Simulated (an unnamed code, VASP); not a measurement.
# AgBr (Bromargyrite): VASP beside the unnamed code

One calculation is typed for both programs; each brings its own data sets. How far apart do they land? The cell is taken from a series of runs on this material, whose earlier steps may have relaxed, scaled, displaced or heated it; both programs get it as it stands.

Method: plane waves, with VASP 6.6.1 beside it; HSE06, in the unnamed code.

### 1. The structure

It takes space group Fm-3m (No. 225, cubic). The conventional cell has a = 5.843 Å, b = 5.843 Å, c = 5.843 Å, α = 90.00°, β = 90.00°, γ = 90.00°. Ag has 6 Br at 2.92 Å nearest. Nearest to Br lie 6 Ag at 2.92 Å. Farther neighbours and most contacts between anions are not listed.

Coordinates:

```
Ag Br
1.0
     0.00000    2.92164    2.92164
     2.92164    0.00000    2.92164
     2.92164    2.92164    0.00000
Ag Br
1 1
Cartesian
  0.0000 0.0000 0.0000
  2.9216 2.9216 2.9216
```

### 2. VASP: single point, HSE06

A single point takes one fixed geometry, so differences don't come from the geometry; what else differs is listed under the comparison.

Lines of VASP's logs that name or quote its potential files are left out.

The run reads the wave functions of an earlier VASP run, which isn't shown here.

INCAR reads:

```
SYSTEM = AgBr
PREC = Accurate
ENCUT = 400
EDIFF = 1E-06
NELM = 100
ISMEAR = 0
SIGMA = 0.01
LREAL = .FALSE.
ALGO = Normal
LHFCALC = .TRUE.
AEXX = 0.25
GGA = PE
HFSCREEN = 0.208
LASPH = .TRUE.
NBANDS = 15
PRECFOCK = Fast
LORBIT = 11
LWAVE = .FALSE.
LCHARG = .FALSE.
KPAR = 8
ISIF = 2
```

POSCAR reads:

```
AgBr
1.0
    0.0000000000      2.9216365718      2.9216365718
    2.9216365718      0.0000000000      2.9216365718
    2.9216365718      2.9216365718      0.0000000000
Ag Br
1 1
Direct
    0.0000000000      0.0000000000      0.0000000000
    0.5000000000      0.5000000000      0.5000000000
```

KPOINTS reads:

```
Automatic mesh
0
Gamma
4 4 4
0 0 0
```

The projector-augmented-wave data sets are Ag and Br (PBE family, release 64).

Run with:

```
$ mpirun -np 8 vasp_std
```

Numbers of over 12 decimals in the logs are rounded to 6 here.

Output:

```text
[banner, memory and clock lines left out]
running    8 mpi-ranks, on    1 nodes
 distrk:  each k-point on    1 cores,    8 groups
 distr:  one band on    1 cores,    1 groups

 POSCAR found type information on POSCAR AgBr
 POSCAR found :  2 types and       2 ions
|                                                                             |
|           W    W    AA    RRRRR   N    N  II  N    N   GGGG   !!!           |
|           W    W   A  A   R    R  NN   N  II  NN   N  G    G  !!!           |
|           W    W  A    A  R    R  N N  N  II  N N  N  G       !!!           |
|           W WW W  AAAAAA  RRRRR   N  N N  II  N  N N  G  GGG   !            |
|           WW  WW  A    A  R   R   N   NN  II  N   NN  G    G                |
|           W    W  A    A  R    R  N    N  II  N    N   GGGG   !!!           |
|                                                                             |
|     For optimal performance we recommend to set                             |
|       NCORE = 2 up to number-of-cores-per-socket                            |
|     NCORE specifies how many cores store one orbital (NPAR=cpu/NCORE).      |
|     This setting can greatly improve the performance of VASP for DFT.       |
|     The default, NCORE=1 might be grossly inefficient on modern             |
|     multi-core architectures or massively parallel machines. Do your        |
|     Unfortunately you need to use the default for GW and RPA                |
|     calculations (for HF NCORE is supported but not extensively tested      |
|     yet).                                                                   |
|                                                                             |

 LDA part: xc-table for (Slater+PW92), standard interpolation
 found WAVECAR, reading the header
 POSCAR, INCAR and KPOINTS ok, starting setup
 FFT: planning ... GRIDC
 FFT: planning ... GRID_SOFT
 FFT: planning ... GRID
 reading WAVECAR
 the WAVECAR file was read successfully
 initial charge from wavefunction
 entering main loop
       N       E                     dE             d eps       ncg     rms          rms(c)
DAV:   1    -0.609165534913E+01   -0.60917E+01   -0.41027E-01   240   0.743E+00    0.125E+00
DAV:   2    -0.608980478068E+01    0.18506E-02   -0.61506E-02   247   0.300E+00    0.817E-01
DAV:   3    -0.608890852975E+01    0.89625E-03   -0.76404E-03   275   0.100E+00    0.517E-01
DAV:   4    -0.608889972543E+01    0.88043E-05   -0.46153E-04   268   0.184E-01    0.310E-01
DAV:   5    -0.608887663274E+01    0.23093E-04   -0.42377E-05   268   0.646E-02    0.183E-01
DAV:   6    -0.608887400776E+01    0.26250E-05   -0.15951E-05   261   0.312E-02    0.111E-01
DAV:   7    -0.608887366272E+01    0.34504E-06   -0.17835E-06   254   0.114E-02
   1 F= -.60888737E+01 E0= -.60888737E+01  d E =-.103565E-18
```

Hardware: 8 MPI ranks of AMD EPYC 9R45 (Zen 5), shared host.

OUTCAR, selected parts (step 2):

```text
ion  position               nearest neighbor table
   1  0.000  0.000  0.000-   2 2.92   2 2.92   2 2.92   2 2.92   2 2.92   2 2.92
   2  0.500  0.500  0.500-   1 2.92   1 2.92   1 2.92   1 2.92   1 2.92   1 2.92

  LATTYP: Found a face centered cubic cell.
 ALAT       =     5.8432731436

 Subroutine GETGRP returns: Found 48 space group operations
 (whereof 48 operations were pure point group operations)

The static configuration has the point symmetry O_h .

 Found      8 irreducible k-points:

   k-points           NKPTS =      8   k-points in BZ     NKDIM =     64   number of bands    NBANDS=     15

   dimension x,y,z NGX =    28 NGY =   28 NGZ =   28
   dimension x,y,z NGXF=    56 NGYF=   56 NGZF=   56

   ENCUT  =  400.0 eV  29.40 Ry    5.42 a.u.   6.74  6.74  6.74*2*pi/ulx,y,z

   NELECT =      18.0000    total number of electrons

 k-points in reciprocal lattice and weights: Automatic mesh
   0.00000000  0.00000000  0.00000000       0.016
   0.25000000  0.00000000  0.00000000       0.125
   0.50000000  0.00000000  0.00000000       0.062
   0.25000000  0.25000000  0.00000000       0.094
   0.50000000  0.25000000  0.00000000       0.375
  -0.25000000  0.25000000  0.00000000       0.188
   0.50000000  0.50000000  0.00000000       0.047
  -0.25000000  0.50000000  0.25000000       0.094

  exchange ACFDT corr.  =         0.00000000  see jH, gK, PRB 81, 115126

 average (electrostatic) potential at core
       1 -67.8883       2 -58.6964

 E-fermi :   2.1295

 k-point     1 :       0.0000    0.0000    0.0000
  band No.  band energies     occupation
    ...
      5      -1.0392      2.00000
      6      -1.0392      2.00000
      7       0.4315      2.00000
      8       0.4315      2.00000
      9       0.4315      2.00000
     10       4.0959      0.00000
     11      13.3813      0.00000
     12      13.3813      0.00000
     13      13.3813      0.00000
     14      14.6142      0.00000
    ...

 k-point     2 :       0.2500    0.0000    0.0000
  band No.  band energies     occupation
    ...
      5      -0.9129      2.00000
      6      -0.9129      2.00000
      7      -0.3503      2.00000
      8       1.3746      2.00000
      9       1.3746      2.00000
     10       6.2312      0.00000
     11      10.6755      0.00000
     12      11.7899      0.00000
     13      11.7899      0.00000
     14      14.6715      0.00000
    ...

 k-point     3 :       0.5000    0.0000    0.0000
  band No.  band energies     occupation
    ...
      5      -0.7786      2.00000
      6      -0.7786      2.00000
      7      -0.3100      2.00000
      8       2.0692      2.00000
      9       2.0692      2.00000
     10       7.1854      0.00000
     11      10.1357      0.00000
     12      10.3543      0.00000
     13      10.3543      0.00000
     14      15.6472      0.00000
    ...

  Total       -0.1233572     -0.1233572     -0.1233572      0.0000000      0.0000000     -0.0000000
  in kB       -3.9624749     -3.9624749     -3.9624749      0.0000000      0.0000000     -0.0000000
  external PRESSURE =      -3.9624749 kB  Pullay stress =       0.0000000 kB

  energy-cutoff  :      400.00
  volume of cell :       49.88
      direct lattice vectors                 reciprocal lattice vectors
     0.000000000  2.921636572  2.921636572    -0.171136960  0.171136960  0.171136960
     2.921636572  0.000000000  2.921636572     0.171136960 -0.171136960  0.171136960
     2.921636572  2.921636572  0.000000000     0.171136960  0.171136960 -0.171136960

 POSITION                                       TOTAL-FORCE (eV/Angst)
 -----------------------------------------------------------------------------------
      0.00000      0.00000      0.00000         0.000000      0.000000      0.000000
      2.92164      2.92164      2.92164         0.000000      0.000000      0.000000
 -----------------------------------------------------------------------------------
    total drift:                                0.000030      0.000043      0.000044

  FREE ENERGIE OF THE ION-ELECTRON SYSTEM (eV)
  ---------------------------------------------------
  free  energy   TOTEN  =        -6.0888736627 eV

  energy  without entropy=       -6.0888736627  energy(sigma->0) =       -6.08887366

 total charge
# of ion       s       p       d       tot
------------------------------------------
    1        0.186   0.125   9.423   9.734
    2        1.605   3.254   0.018   4.877
--------------------------------------------------
tot          1.791   3.379   9.441  14.611

[... 3 further parts left out ...]
```

The k-mesh is coarse for exact exchange; levels may shift by about 0.1 eV on a finer one.

### 3. The unnamed code: single point, HSE06

The unnamed code runs on its PAW soft_1 files.

The same cell, functional and mesh now go to the unnamed code, which takes its cutoff from its data sets.

input.yaml reads:

```yaml
crystal:
  lattice:
    - [0.0, 2.9216365718, 2.9216365718]
    - [2.9216365718, 0.0, 2.9216365718]
    - [2.9216365718, 2.9216365718, 0.0]
  atoms:
    - { symbol: Ag, position: [0.0, 0.0, 0.0] }
    - { symbol: Br, position: [0.5, 0.5, 0.5] }
kpoints:
  mp_grid: { grid: [4, 4, 4] }
  band_path:
    path:
      - [0.0, 0.0, 0.0]
      - [0.5, 0.0, 0.5]
      - [0.625, 0.25, 0.625]
      - [0.375, 0.375, 0.75]
      - [0.5, 0.5, 0.5]
      - [0.5, 0.25, 0.75]
    npoints: 1
hamiltonian:
  xc: hse06
  pseudopotentials: { kind: paw, paw: { folder: soft_1 } }
scf:
  occupations: { method: fixed }
  n_extra_bands: 4
output:
  eigenvalues: true
```

Run with:

```
$ dft run input.yaml --threads 3 --pin off --max-ram 92160MiB --backend cuda --events-out ev --progress --plain --runs-dir out --devices 1 --max-vram 13GiB
```

Output:

```text
scf.n_extra_bands = 4 over 13 filled bands (N_el = 26.0): the run solves 17 bands
GPUs: using 1 of 1 available (devices: 1).
Engine: dft, x86_64-unknown-linux-gnu
Pseudopotentials: kind: paw
Pseudopotential: Ag, paw, valence charge 19, recommended cutoff 420 eV (normal), soft_1/Ag.paw
Pseudopotential: Br, paw, valence charge 7, recommended cutoff 420 eV (normal), soft_1/Br.paw
Functional definition: HSE06
  parameter a = 0.25
  parameter omega = 0.11/bohr
  exchange = pbe_x - a*pbe_x_sr(omega) + a*exact_x_sr(omega)
  correlation = pbe_c
davidson cushion auto → on  (no smearing: the cushion is to keep the highest requested band from converging to the state above it; pin scf.eigensolver.cushion to override)
device memory: the entry about to start is reckoned to put 0.8 GiB on a device that reports 38.4 GiB free (of which the cap on the GPU budget leaves the run 13.0 GiB)
GPU FFT provider: cuFFT
GPU libraries: cuBLAS 13.8.2, cuFFT 12.4.0, cuSOLVER 12.3.4
Crystal: 2 atoms, lattice volume = 49.878 Å³
Basis set: ecut = 420 eV, 941 PW (Γ)
Bands: 17, of which v1, the nominal top of the filled ones, is band 13 counted from 1 (12 counted from 0)
Symmetry: 48 space group operations
Space group: Fm-3m (ITA 225), of the structure as read, at distance tolerance 3.7e-5 Å
k-points: 8 of 64
Non-local potential: Ag, projectors of the file, l = 0: 3, l = 1: 2, l = 2: 2, l = 3: 1
Non-local potential: Br, projectors of the file, l = 0: 2, l = 1: 2, l = 2: 2
PAW form: soft (Blöchl's): semilocal exchange-correlation on the pseudo side does not see the compensation charge
PAW frozen core: Ag, regenerated for the run's functional, and the local potential with it (the file was generated under x = pbe(κ = 0.804, μ = 0.219515), c = pbe(β = 0.066725))
PAW frozen core: Br, regenerated for the run's functional, and the local potential with it (the file was generated under x = pbe(κ = 0.804, μ = 0.219515), c = pbe(β = 0.066725))
PAW one-centre angular grid: Ag, 590 points (default); XC on 96 Gauss nodes
PAW one-centre angular grid: Br, 110 points (default); XC on 64 Gauss nodes
Initial density: superposition of atomic densities (chi_scale 0.1, normalization cell, long waves kept (reshape's long-wave potential 0.00 eV rms))
Initial wavefunctions: pseudopotential atomic-orbital guess
GPU buffer pool allocated for 27000 grid points (all kernels)
GPU transforms: local potential and band sums: pruned to the plane-wave sphere, on 27×27×27
Functional: x = pbe(κ = 0.804, μ = 0.219515), c = pbe(β = 0.066725), warm-up for x = pbe(κ = 0.804, μ = 0.219515) + 0.25 (exact − pbe) at short range (hse, ω = 0.207870 Å⁻¹), c = pbe(β = 0.066725); HSE06 as pw.x's `hse` composes it (authors' and Libxc's form: `xc: wpbeh`)
SCF iter   1: F=—  HF=-10374.786151 eV  |F-HF|=—  |Δ(HF+E_count)|=         —  Δρ=4.34e-2  dr2=1.20e0  ethr=1.00e-1  ⟨swp⟩=6.0  Hψ=421  notcnv=0
preconditioner: auto → none  [insulator: Δε(μ)=0.694 eV  Ē_g=10.910 eV  n_scr=14 (ndim 8)  ℏωp=22.3 eV  f_vac=0.013]
SCF iter   2: F=—  HF=-10374.503354 eV  |F-HF|=—  |Δ(HF+E_count)|=   2.83e-1  Δρ=2.68e-2  dr2=3.06e-1  ethr=4.61e-3  ⟨swp⟩=3.9  Hψ=398  notcnv=0
iter 3 solved again at ethr=1.82e-5 eV; its pass at ethr=1.18e-3 eV (dr2=4.74e-3 eV) is discarded
SCF iter   3: F=—  HF=-10374.415092 eV  |F-HF|=—  |Δ(HF+E_count)|=   8.83e-2  Δρ=5.39e-3  dr2=4.79e-3  ethr=1.82e-5  ⟨swp⟩=2.8  Hψ=682  notcnv=0
SCF iter   4: F=—  HF=-10374.417782 eV  |F-HF|=—  |Δ(HF+E_count)|=   2.69e-3  Δρ=1.46e-3  dr2=6.94e-4  ethr=1.82e-5  ⟨swp⟩=3.0  Hψ=344  notcnv=0
SCF iter   5: F=-10374.417787 eV  HF=-10374.417808 eV  |F-HF|=2.11e-5  |Δ(HF+E_count)|=   2.63e-5  Δρ=2.70e-4  dr2=3.88e-5  ethr=2.67e-6  ⟨swp⟩=3.0  Hψ=347  notcnv=0
SCF 1 stopped early in 5 iterations: F = -10374.417787 eV  dr2 = 3.88e-5
  greatest PAW one-centre occupation: 1.001 electrons in one spin orbital (limit 2), on the Ag atom at site 0 (counted from 0), in its partial waves of l = 0
device memory: the entry about to start is reckoned to put 1.5 GiB on a device that reports 38.3 GiB free (of which the cap on the GPU budget leaves the run 13.0 GiB)
GPU FFT provider: cuFFT
GPU libraries: cuBLAS 13.8.2, cuFFT 12.4.0, cuSOLVER 12.3.4
Initial density: handed on by an earlier stage of this run
Initial wavefunctions: those handed on with the density
GPU buffer pool allocated for 27000 grid points (all kernels)
GPU transforms: local potential and band sums: pruned to the plane-wave sphere, on 27×27×27
Functional: x = pbe(κ = 0.804, μ = 0.219515) + 0.25 (exact − pbe) at short range (hse, ω = 0.207870 Å⁻¹), c = pbe(β = 0.066725); HSE06 as pw.x's `hse` composes it (authors' and Libxc's form: `xc: wpbeh`)
Exchange kernel: α = 0.2500, screened, ω = 0.2079 Å⁻¹, Wigner–Seitz truncation, v(0) = 1031.0972 eV·Å³, q-mesh 4×4×4, nearest image of the exchange supercell L = 16.53 Å, pair-density grid 18×18×18, without the augmentation charges, whose exchange is taken in its separable form by FFT convolution over the k-point mesh (sized by the pseudopotential files, 24×24×24 at the most), smooth part of the exact exchange by density-matrix convolution in up to 1.11 GiB of GPU memory as planned if the GPU has room (build and FFT work areas not counted)
Frozen-core exchange: fock
SCF iter   1: F=—  HF=-10379.807772 eV  |F-HF|=—  |Δ(HF+E_count)|=         —  Δρ=8.83e-3  dr2=3.83e-2  ethr=1.49e-6  ⟨swp⟩=5.9  Hψ=633  notcnv=0
preconditioner: auto → none  [insulator: Δε(μ)=2.038 eV  Ē_g=12.279 eV  n_scr=14 (ndim 8)  ℏωp=22.3 eV  f_vac=0.029]
SCF iter   2: F=—  HF=-10379.796436 eV  |F-HF|=—  |Δ(HF+E_count)|=   1.13e-2  Δρ=2.19e-3  dr2=2.20e-3  ethr=1.49e-6  ⟨swp⟩=4.0  Hψ=505  notcnv=0
SCF iter   3: F=—  HF=-10379.804845 eV  |F-HF|=—  |Δ(HF+E_count)|=   8.41e-3  Δρ=1.36e-3  dr2=8.49e-4  ethr=1.49e-6  ⟨swp⟩=3.8  Hψ=452  notcnv=0
SCF iter   4: F=—  HF=-10379.804675 eV  |F-HF|=—  |Δ(HF+E_count)|=   1.70e-4  Δρ=2.29e-4  dr2=3.05e-5  ethr=1.49e-6  ⟨swp⟩=3.0  Hψ=379  notcnv=0
SCF iter   5: F=-10379.804787 eV  HF=-10379.804792 eV  |F-HF|=4.59e-6  |Δ(HF+E_count)|=   1.17e-4  Δρ=1.07e-4  dr2=7.55e-6  ethr=5.71e-8  ⟨swp⟩=3.4  Hψ=430  notcnv=0
SCF 2 stopped early in 5 iterations: F = -10379.804787 eV  dr2 = 7.55e-6
  greatest PAW one-centre occupation: 1.004 electrons in one spin orbital (limit 2), on the Ag atom at site 0 (counted from 0), in its partial waves of l = 0
hybrid outer 1: dexx = +1.010e-2 eV, tail = 4.82e-5 eV
GPU FFT provider: cuFFT
GPU libraries: cuBLAS 13.8.2, cuFFT 12.4.0, cuSOLVER 12.3.4
GPU buffer pool allocated for 27000 grid points (all kernels)
GPU transforms: local potential and band sums: pruned to the plane-wave sphere, on 27×27×27
Exchange kernel: α = 0.2500, screened, ω = 0.2079 Å⁻¹, Wigner–Seitz truncation, v(0) = 1031.0972 eV·Å³, q-mesh 4×4×4, nearest image of the exchange supercell L = 16.53 Å, pair-density grid 18×18×18, without the augmentation charges, whose exchange is taken in its separable form by FFT convolution over the k-point mesh (sized by the pseudopotential files, 24×24×24 at the most), smooth part of the exact exchange by density-matrix convolution in up to 1.11 GiB of GPU memory as planned if the GPU has room (build and FFT work areas not counted)
Frozen-core exchange: fock
SCF iter   1: F=—  HF=-10379.805113 eV  |F-HF|=—  |Δ(HF+E_count)|=         —  Δρ=7.81e-5  dr2=1.28e-6  ethr=9.26e-7  ⟨swp⟩=3.0  Hψ=343  notcnv=0
preconditioner: auto → none  [insulator: Δε(μ)=2.043 eV  Ē_g=12.197 eV  n_scr=14 (ndim 8)  ℏωp=22.3 eV  f_vac=0.035]
iter 2 solved again at ethr=2.30e-10 eV; its pass at ethr=4.85e-9 eV (dr2=5.99e-8 eV) is discarded
SCF iter   2: F=-10379.805113 eV  HF=-10379.805113 eV  |F-HF|=4.08e-9  |Δ(HF+E_count)|=   3.97e-7  Δρ=2.12e-5  dr2=8.47e-8  ethr=2.30e-10  ⟨swp⟩=2.1  Hψ=669  notcnv=0
SCF 3 converged in 2 iterations: F = -10379.805113 eV  dr2 = 8.47e-8
hybrid outer 2: dexx = +4.603e-7 eV, tail = 2.01e-7 eV, Δε = 3.22e-3 eV (about 2.58e-4 eV left of the loop's levels)
device memory: the entry about to start is reckoned to put 0.3 GiB on a device that reports 37.1 GiB free (of which the cap on the GPU budget leaves the run 13.0 GiB)
NSCF: frozen V_eff on 6 k-points
hybrid SCF converged: 2 outer / 7 inner (+5 warm-up), last move |dexx| = 4.60e-7 eV, tail = 2.01e-7 eV
Stability not checked: this state was not tested for a lower state beside it, because the functional holds exact exchange (a hybrid, or Hartree-Fock), whose exchange loop this test does not read (fock_operator; see scf.lower_state_search)
Free energy (F): -10379.805113 eV
Frozen-core exchange: fock
Harris-Foulkes:  -10379.805113 eV  (|F-HF|=4.08e-9)
Internal energy: -10379.805113 eV  (E = F + TS)
E sigma→0 (E₀):  -10379.805113 eV
Fermi energy:    6.403829 eV
--- Per-component energies (eV) ---
  E_band       = -436.587282
  E_kinetic    = 601.551066
  E_local      = -3279.652344  (includes V_loc(G=0)·N_el)
  E_nonlocal   = 85.991259
  E_hartree    = 1518.813331
  E_xc         = -281.886345
  E_vxc        = -244.854944  (∫ρ·V_xc dr)
  E_exx        = -93.521466  (= α·E_x^exact, valence–valence)
  E_paw        = -6256.796873  (= ΣΔE_a)
  E_vpaw       = -450.198080  (= ΣTr[D̂ρ^β])
  E_aug_tail   = 0.000381  (compensation charges beyond the density's cutoff)
  E_ewald      = -2673.362050
  E_core_change = -0.942072  (= ΣΔE_core)
  E_smearing   = -0.000000  (= −TS)
  E_closure    = -0.000000  (closes the sum)
  Σ components = -10379.805113   (vs F -10379.805113, Δ=0.00e0)
--- Band table (eV; the first three rows and the last of 8) ---
  k-point 0: bands = [... 9 lower, 3.2714, 4.7747, 4.7747, 4.7747, 8.4466, 17.7253, 17.7253, 17.7253]
  k-point 1: bands = [... 9 lower, 3.3974, 3.9737, 5.7105, 5.7105, 10.5799, 15.0118, 16.1294, 16.1294]
  k-point 2: bands = [... 9 lower, 3.5316, 4.0077, 6.4038, 6.4038, 11.5255, 14.4800, 14.6912, 14.6912]
  k-point 7: bands = [... 9 lower, 3.6245, 3.9394, 3.9394, 4.9267, 11.5854, 15.0382, 15.4329, 15.4329]
```

Run time: 16 s. Hardware: 1 × NVIDIA H100 80GB HBM3 (shared by up to 6 runs) with 3 threads of AMD EPYC 7R13 (Zen 3), shared host; peak memory 1.1 GiB.

### 4. Side by side

Known differences besides the potentials themselves: exact exchange at q = 0 is treated differently, which shows on coarse meshes; VASP keeps PBE cores, the unnamed code makes them for the functional; fixed occupations in the unnamed code, narrow Gaussian smearing in VASP; the data sets hold 26 valence electrons in the unnamed code (on its PAW soft_1 files) and 18 in VASP; the cutoff is 420 eV in the unnamed code and 400 eV in VASP; VASP takes a coarser grid for exact exchange (PRECFOCK = Fast). Total energies have different zeros and are not compared.

Both answers:

| quantity | unnamed code | VASP | difference |
| --- | --- | --- | --- |
| gap on the k mesh (eV) | 2.043 | 2.027 | +0.016 |

A gap on the mesh is an upper bound, since the band edges may lie between its points.

### 5. What came out

| Property | Result |
| --- | --- |
| difference in gap on the k mesh (single point, HSE06) | 0.016 eV |

**Reading.** The difference in gap on the k mesh is 0.016 eV (single point, HSE06), within the 0.08 eV picked in this series as the mark of a large difference. The data sets hold unlike numbers of valence electrons (26 in the unnamed code and 18 in VASP), so part of the differences may come from the potentials. Such differences can come from data sets, numerical settings and the points named under the comparisons, not from the functional's error against experiment.

[Lines on the potential files, build, host, timing and source positions are cut from VASP's logs without a mark.]

[Logs are printed without paths, hosts, clocks, repeated set-up lines and the standing remarks that a program may print on its own settings, such as how far it seeks lower states.]

[Hosts, paths, dates, database ids (printed as entryN), source tags and the programs' standing remarks are cut or masked in the printed files.]

[VASP runs that did not converge can be left out without a line of their own.]
